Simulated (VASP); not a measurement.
# RbLuSe2 (R-3m) in VASP: notebook

RbLuSe2 is run at these levels: PBEsol; tasks: single point.

Program: VASP 6.6.1. These are calculated values, not measurements. Logs are shortened: lines on timing, memory, paths and dates and some standing lists are left out, and cuts for length are marked.

**1. The cell of the first run**

The structure is trigonal, space group R-3m (No. 166). The conventional cell has a = 4.092 Å, b = 4.092 Å, c = 23.416 Å, α = 90.00°, β = 90.00°, γ = 120.00°. Within 4.6 Å of Rb (site symmetry -3m) lie 6 Se at 3.36 Å and 6 Rb at 4.09 Å and 6 Lu at 4.56 Å. Within 3.7 Å of Lu (site symmetry -3m) lie 6 Se at 2.81 Å. Within 3.7 Å of Se (site symmetry 3m) lie 3 Lu at 2.81 Å and 3 Rb at 3.36 Å.

**2. Single point, PBEsol (z stretched by -0.5 %, x and y held)**

File INCAR:

```
PREC = Accurate
ENCUT = 520
EDIFF = 1E-6
ISMEAR = 0
SIGMA = 0.01
LREAL = False
LASPH = True
NELM = 60
ALGO = Normal
ISIF = 2
LWAVE = False
LCHARG = True
GGA = PS
LELF = True
LVHAR = True
NBANDS = 31
```

File KPOINTS:

```
regular mesh
0
Gamma
  6 6 6
```

File POSCAR:

```
RbLuSe2
1.0
    2.0460689709      1.1812984712      7.8054131066
   -2.0460689709      1.1812984712      7.8054131066
    0.0000000000     -2.3625969423      7.8054131066
Rb Lu Se
1 1 2
Direct
    0.0000000000      0.0000000000      0.0000000000
    0.5000000000      0.5000000000      0.5000000000
    0.2315843163      0.2315843163      0.2315843163
    0.7684156837      0.7684156837      0.7684156837
```

Potentials or basis: VASP PAW PBE potentials, release 64 (Rb_sv, Lu, Se).

Run with:

```sh
$ cat potpaw_PBE.64/Rb_sv/POTCAR potpaw_PBE.64/Lu/POTCAR potpaw_PBE.64/Se/POTCAR > POTCAR
$ mpirun -np 1 vasp_std > vasp.out
```

OUTCAR:

```text
PREC = Accurate
   ENCUT = 520
   EDIFF = 1E-6
   ISMEAR = 0
   LREAL = False
   LASPH = True
   NELM = 60
   ISIF = 2
   GGA = PS

 ion  position               nearest neighbor table
   1  0.000  0.000  0.000-   4 3.36   4 3.36   3 3.36   3 3.36   4 3.36   3 3.36   2 4.56   2 4.56
                             2 4.56   2 4.56   2 4.56   2 4.56
   2  0.500  0.500  0.500-   3 2.81   3 2.81   4 2.81   4 2.81   3 2.81   4 2.81   1 4.56   1 4.56
                             1 4.56   1 4.56   1 4.56   1 4.56
   3  0.232  0.232  0.232-   2 2.81   2 2.81   2 2.81   1 3.36   1 3.36   1 3.36
   4  0.768  0.768  0.768-   2 2.81   2 2.81   2 2.81   1 3.36   1 3.36   1 3.36

  LATTYP: Found a trigonal (rhomboedric) cell.
 ALAT       =     8.1551418183
 COS(alpha) =     0.8741052852

  Lattice vectors:

 A1 = (   2.0460689709,   1.1812984712,   7.8054131066)
 A2 = (  -2.0460689709,   1.1812984712,   7.8054131066)
 A3 = (   0.0000000000,  -2.3625969423,   7.8054131066)

Analysis of symmetry for initial positions (statically):
=====================================================================
 Subroutine PRICEL returns:
 Original cell was already a primitive cell.

 Routine SETGRP: Setting up the symmetry group for a
 trigonal (rhombohedral) supercell.

 Subroutine GETGRP returns: Found 12 space group operations
 (whereof 12 operations were pure point group operations)
 out of a pool of 12 trial point group operations.

The static configuration has the point symmetry D_3d.

Analysis of symmetry for dynamics (positions and initial velocities):
=====================================================================
 Subroutine PRICEL returns:
 Original cell was already a primitive cell.

 Routine SETGRP: Setting up the symmetry group for a
 trigonal (rhombohedral) supercell.

 Subroutine GETGRP returns: Found 12 space group operations
 (whereof 12 operations were pure point group operations)
 out of a pool of 12 trial point group operations.

The dynamic configuration has the point symmetry D_3d.

 Subroutine INISYM returns: Found 12 space group operations
 (whereof 12 operations are pure point group operations),
 and found     1 'primitive' translations

----------------------------------------------------------------------------------------

                                     Primitive cell

  volume of cell :     113.1950

  direct lattice vectors                    reciprocal lattice vectors
     2.046068971  1.181298471  7.805413107     0.244371039  0.141087685  0.042705406
    -2.046068971  1.181298471  7.805413107    -0.244371039  0.141087685  0.042705406
     0.000000000 -2.362596942  7.805413107     0.000000000 -0.282175370  0.042705406

  length of vectors
     8.155141818  8.155141818  8.155141818     0.285388667  0.285388667  0.285388667

  position of ions in fractional coordinates (direct lattice)
     0.000000000  0.000000000  0.000000000
     0.500000000  0.500000000  0.500000000
     0.231584316  0.231584316  0.231584316
     0.768415684  0.768415684  0.768415684

  ion indices of the primitive-cell ions
   primitive index   ion index
                 1           1
                 2           2
                 3           3
                 4           4

----------------------------------------------------------------------------------------

 KPOINTS: regular mesh

Automatic generation of k-mesh.
 Grid dimensions read from file:
 generate k-points for:    6    6    6

 Generating k-lattice:

  Cartesian coordinates                     Fractional coordinates (reciprocal lattice)
     0.040728506  0.023514614  0.007117568     0.166666667 -0.000000000 -0.000000000
    -0.040728506  0.023514614  0.007117568    -0.000000000  0.166666667 -0.000000000
     0.000000000 -0.047029228  0.007117568     0.000000000  0.000000000  0.166666667

  Length of vectors
     0.047564778  0.047564778  0.047564778

  Shift w.r.t. Gamma in fractional coordinates (k-lattice)
     0.000000000  0.000000000  0.000000000

 Subroutine IBZKPT returns following result:
 ===========================================

 Found     32 irreducible k-points:

 Following reciprocal coordinates:
            Coordinates               Weight
  0.000000  0.000000  0.000000      1.000000
  0.166667  0.000000 -0.000000      6.000000
  0.333333  0.000000  0.000000      6.000000
  0.500000  0.000000 -0.000000      3.000000
  0.166667  0.166667 -0.000000      6.000000
  0.333333  0.166667 -0.000000     12.000000
[... 16 lines left out ...]
  0.500000  0.500000  0.166667      6.000000
 -0.333333  0.500000  0.166667     12.000000
 [... further k-points ...]
   k-points           NKPTS =     32   k-points in BZ     NKDIM =     32   number of bands    NBANDS=     31
   number of dos      NEDOS =    301   number of ions     NIONS =      4
   total plane-waves  NPLWV = 262144
   dimension x,y,z NGX =    64 NGY =   64 NGZ =   64
   dimension x,y,z NGXF=   128 NGYF=  128 NGZF=  128
   ions per type =               1   1   2
   NGX,Y,Z   is equivalent  to a cutoff of  13.05, 13.05, 13.05 a.u.
   NGXF,Y,Z  is equivalent  to a cutoff of  26.09, 26.09, 26.09 a.u.
 SYSTEM =  unknown system
   PREC   = accura    normal or accurate (medium, high low for compatibility)
   ISTART =      0    job   : 0-new  1-cont  2-samecut
   ICHARG =      2    charge: 1-file 2-atom 10-const
   ISPIN  =      1    spin polarized calculation?
   LNONCOLLINEAR =      F non collinear calculations
   LSORBIT =      F    spin-orbit coupling
   LASPH  =      T    aspherical Exc in radial PAW
   ENCUT  =  520.0 eV  38.22 Ry    6.18 a.u.  15.16 15.16 15.16*2*pi/ulx,y,z
   NELM   =     60;   NELMIN=  2; NELMDL= -5     # of ELM steps
   EDIFF  = 0.1E-05   stopping-criterion for ELM
   LREAL  =      F    real-space projection
   EDIFFG = 0.1E-04   stopping-criterion for IOM
   NSW    =      0    number of steps for IOM
   IBRION =     -1    ionic relax: 0-MD 1-quasi-New 2-CG
   NFREE  =      0    steps in history (QN), initial steepest desc. (CG)
   ISIF   =      2    stress and relaxation
   ISYM   =      2    0-nonsym 1-usesym 2-fastsym
   POTIM  = 0.5000    time-step for ionic-motion
   TEBEG  =    0.0;   TEEND  =   0.0 temperature during run
   PSTRESS=    0.0 pullay stress
   NELECT =      46.0000    total number of electrons
   NUPDOWN=      -1.0000    fix difference up-down
   EMIN   =  10.00;   EMAX   =-10.00  energy-range for DOS
   EFERMI =   0.00;   METHOD = LEGACY
   ISMEAR =     0;   SIGMA  =   0.01  broadening in eV -4-tet -1-fermi 0-gaus
   EFERMI_NEDOS =   21; number of points for ismear=-14 and -15
   IALGO  =     38    algorithm
   IMIX   =      4    mixing-type and parameters
     AMIX     =   0.40;   BMIX     =  1.00
     AMIX_MAG =   1.60;   BMIX_MAG =  1.00
  volume/ion in A,a.u.               =      28.30       190.97
  Fermi-wavevector in a.u.,A,eV,Ry     =   1.212602  2.291486 20.006069  1.470405
  Thomas-Fermi vector in A             =   2.348081
   LORBIT       =      0    0 simple, 1 ext, 2 COOP (PROOUT), +10 PAW based schemes
   GGA     = PS    functional components
   LHFCALC =     F    Hartree Fock is set to
   AEXX    =    0.0000 exact exchange contribution
   IVDW    =     0    specifies the selected vdW correction
   LEPSILON=     F    determine dielectric tensor
   LRPA    =     F    only Hartree local field effects (RPA)
 non-spin polarized calculation
 Gauss-broadening in eV      SIGMA  =   0.01
  energy-cutoff  :      520.00
  volume of cell :      113.19
 maximum number of plane-waves:      3070
 NGX is ok and might be reduce to    64
   NGX = 31   NGY = 31   NGZ = 31

 number of electron      46.0000004 magnetization

 Free energy of the ion-electron system (eV)
  ---------------------------------------------------
  ext. energy  EPLUGINS =         0.00000000
  ---------------------------------------------------
  free energy    TOTEN  =       -20.40388017 eV

  energy without entropy =      -20.40388017  energy(sigma->0) =      -20.40388017

 E-fermi :   1.8615     XC(G=0):  -9.3614

 val. band max:        1.6988958232   @ k =   0.0000   0.0000   0.0000
 cond. band min:       3.4416834153   @ k =   0.5000   0.5000  -0.0000
 fundamental gap:      1.7427875921
 Fermi energy:         1.8615043367

 k-point     1 :       0.0000    0.0000    0.0000
  band No.  band energies     occupation
      1     -53.8022      2.00000
      2     -24.5778      2.00000
      3     -24.5167      2.00000
      4     -24.4381      2.00000
      5     -24.4381      2.00000
      6     -10.5599      2.00000
[... 23 lines left out ...]
     30       6.8686      0.00000
     31       7.6214      0.00000

 k-point     2 :       0.1667    0.0000   -0.0000
  band No.  band energies     occupation
      1     -53.8017      2.00000
      2     -24.5665      2.00000
      3     -24.5115      2.00000
      4     -24.4612      2.00000
      5     -24.4431      2.00000
      6     -10.4193      2.00000
[... 23 lines left out ...]
     30       7.2598      0.00000
     31       8.4074      0.00000

 k-point     3 :       0.3333    0.0000    0.0000
  band No.  band energies     occupation
      1     -53.8008      2.00000
      2     -24.5443      2.00000
      3     -24.5085      2.00000
      4     -24.4988      2.00000
      5     -24.4531      2.00000
      6     -10.1504      2.00000
[... 23 lines left out ...]
     30       7.6792      0.00000
     31       8.1002      0.00000

 k-point     4 :       0.5000    0.0000   -0.0000
  band No.  band energies     occupation
      1     -53.8003      2.00000
      2     -24.5371      2.00000
      3     -24.5256      2.00000
      4     -24.4948      2.00000
      5     -24.4580      2.00000
      6     -10.1164      2.00000
[... 635 lines left out ...]
     30       7.8561      0.00000
     31       8.0599      0.00000

 k-point    23 :       0.5000    0.5000    0.1667
  band No.  band energies     occupation
      1     -53.8008      2.00000
      2     -24.5444      2.00000
      3     -24.5085      2.00000
      4     -24.4987      2.00000
      5     -24.4531      2.00000
      6     -10.1705      2.00000
[... 23 lines left out ...]
     30       7.6413      0.00000
     31       7.7491      0.00000

 k-point    24 :      -0.3333    0.5000    0.1667
  band No.  band energies     occupation
      1     -53.8003      2.00000
      2     -24.5320      2.00000
      3     -24.5182      2.00000
      4     -24.4955      2.00000
      5     -24.4701      2.00000
      6      -9.9631      2.00000
[... 23 lines left out ...]
     30       7.9308      0.00000
     31       8.0287      0.00000

 [... further k-points ...]

------------------------ aborting loop because EDIFF is reached ----------------------------------------

  FORCE on cell =-STRESS in cart. coord.  units (eV):
  Direction    XX          YY          ZZ          XY          YZ          ZX
  --------------------------------------------------------------------------------------
  -------------------------------------------------------------------------------------
  Total        0.2603262      0.2603262      0.4191210     -0.0000000      0.0000000      0.0000000
  in kB        3.6846938      3.6846938      5.9322980     -0.0000000      0.0000000      0.0000000
  external PRESSURE =       4.4338952 kB  Pullay stress =       0.0000000 kB

 VOLUME and BASIS-vectors are now :
 -----------------------------------------------------------------------------
  energy-cutoff  :      520.00
  volume of cell :      113.19
      direct lattice vectors                 reciprocal lattice vectors
     2.046068971  1.181298471  7.805413107     0.244371039  0.141087685  0.042705406
    -2.046068971  1.181298471  7.805413107    -0.244371039  0.141087685  0.042705406
     0.000000000 -2.362596942  7.805413107     0.000000000 -0.282175370  0.042705406

 POSITION                                       TOTAL-FORCE (eV/Angst)
 -----------------------------------------------------------------------------------
      0.00000      0.00000      0.00000         0.000000      0.000000     -0.000000
      0.00000      0.00000     11.70812         0.000000      0.000000     -0.000000
      0.00000      0.00000      5.42283         0.000000      0.000000      0.021654
      0.00000      0.00000     17.99341         0.000000     -0.000000     -0.021654
 -----------------------------------------------------------------------------------
    total drift:                                0.000000      0.000000     -0.000000

  FREE ENERGIE OF THE ION-ELECTRON SYSTEM (eV)
  ---------------------------------------------------
  free  energy   TOTEN  =       -20.4038801703 eV

  energy  without entropy=      -20.4038801703  energy(sigma->0) =      -20.40388017
```

Run time: 12 min. Hardware: 1 thread of Oxide Virtual Turin-like, shared host; peak memory 0.6 GiB.

What came out:

- Free energy: -20.4039 eV
- Pressure: 0.4 GPa
- Largest force: 0.022 eV/Å
- Band gap on the k mesh: 1.74 eV (least direct gap 2.58 eV)

Forces in eV/Å, atoms in the order of the input:
```
Rb   0.000  0.000  0.000
Lu   0.000  0.000  0.000
Se   0.000  0.000  0.022
Se   0.000  0.000 -0.022
```

Caveat: the cell differs from its parent crystal (z stretched by -0.5 %, x and y held); the PAW data sets were made with another functional, which shifts forces and pressure a little; spin-orbit coupling is left out, which moves the levels of the heavy elements.

**3. Single point, PBEsol**

This run uses another cell than the first one, of 28.44 Å³/atom.

File INCAR:

```
SYSTEM = RbLuSe2
ALGO     = Normal         ! electronic algorithm
EDIFF    = 1E-6           ! SCF threshold, eV
ENCUT    = 520            ! plane-wave cutoff, eV
GGA      = PS             ! functional
ISIF     = 2              ! what is computed and relaxed
ISMEAR   = 0              ! smearing method
LASPH    = .TRUE.         ! aspherical terms in the spheres
LCHARG   = .FALSE.        ! write CHGCAR
LREAL    = .FALSE.        ! projectors in reciprocal space
LWAVE    = .FALSE.        ! write WAVECAR
NBANDS   = 31             ! bands
NELM     = 100            ! most SCF steps
PREC     = Accurate       ! precision mode
SIGMA    = 0.01           ! smearing width, eV
```

File KPOINTS:

```
k-points
0
G
  6 6 6
  0 0 0
```

File POSCAR:

```
RbLuSe2
1.0
    2.0460689710      1.1812984712      7.8446362881
   -2.0460689710      1.1812984712      7.8446362881
    0.0000000000     -2.3625969423      7.8446362881
Rb Lu Se
1 1 2
Direct
    0.0000000000      0.0000000000      0.0000000000
    0.5000000000      0.5000000000      0.5000000000
    0.2314315179      0.2314315179      0.2314315179
    0.7685684821      0.7685684821      0.7685684821
```

Potentials or basis: VASP PAW PBE potentials, release 64 (Rb_sv, Lu, Se).

Run with:

```sh
$ cat potpaw_PBE.64/Rb_sv/POTCAR potpaw_PBE.64/Lu/POTCAR potpaw_PBE.64/Se/POTCAR > POTCAR
$ mpirun -np 1 vasp_std > vasp.out
```

It took 11 min on 1 thread of Oxide Virtual Turin-like, shared host; peak memory 0.59 GiB.

It converged, with:

```
Free energy            : -20.4052 eV
Pressure               : 0.2 GPa
Largest force          : 0.022 eV/Å
Band gap on the k mesh : 1.74 eV (least direct gap 2.53 eV)
```

Forces on the atoms (eV/Å):
```
Rb   0.000  0.000  0.000
Lu   0.000  0.000  0.000
Se   0.000  0.000  0.022
Se   0.000  0.000 -0.022
```

Levels at points of the mesh, in eV from the valence-band top:
```
           k point  band 19  band 20  band 21  band 22  band 23  band 24  band 25  band 26  band 27  band 28
(0.00, 0.00, 0.00)    -1.75    -1.75    -0.39     0.00     0.00     2.53     3.00     3.15     3.15     4.80
(0.50, 0.00, 0.00)    -2.75    -1.57    -1.54    -1.49    -1.07     2.19     3.78     4.51     4.90     5.47
(0.50, 0.50, 0.00)    -2.48    -1.86    -1.64    -1.02    -0.94     1.74     3.93     4.86     4.86     5.04
(0.50, 0.50, 0.50)    -1.70    -1.70    -1.36    -0.12    -0.12     3.04     3.21     3.21     3.73     4.71
```

Caveat: the PAW data sets were made with another functional, which shifts forces and pressure a little; spin-orbit coupling is left out, which moves the levels of the heavy elements.

(Continued in part 2 of 2.)
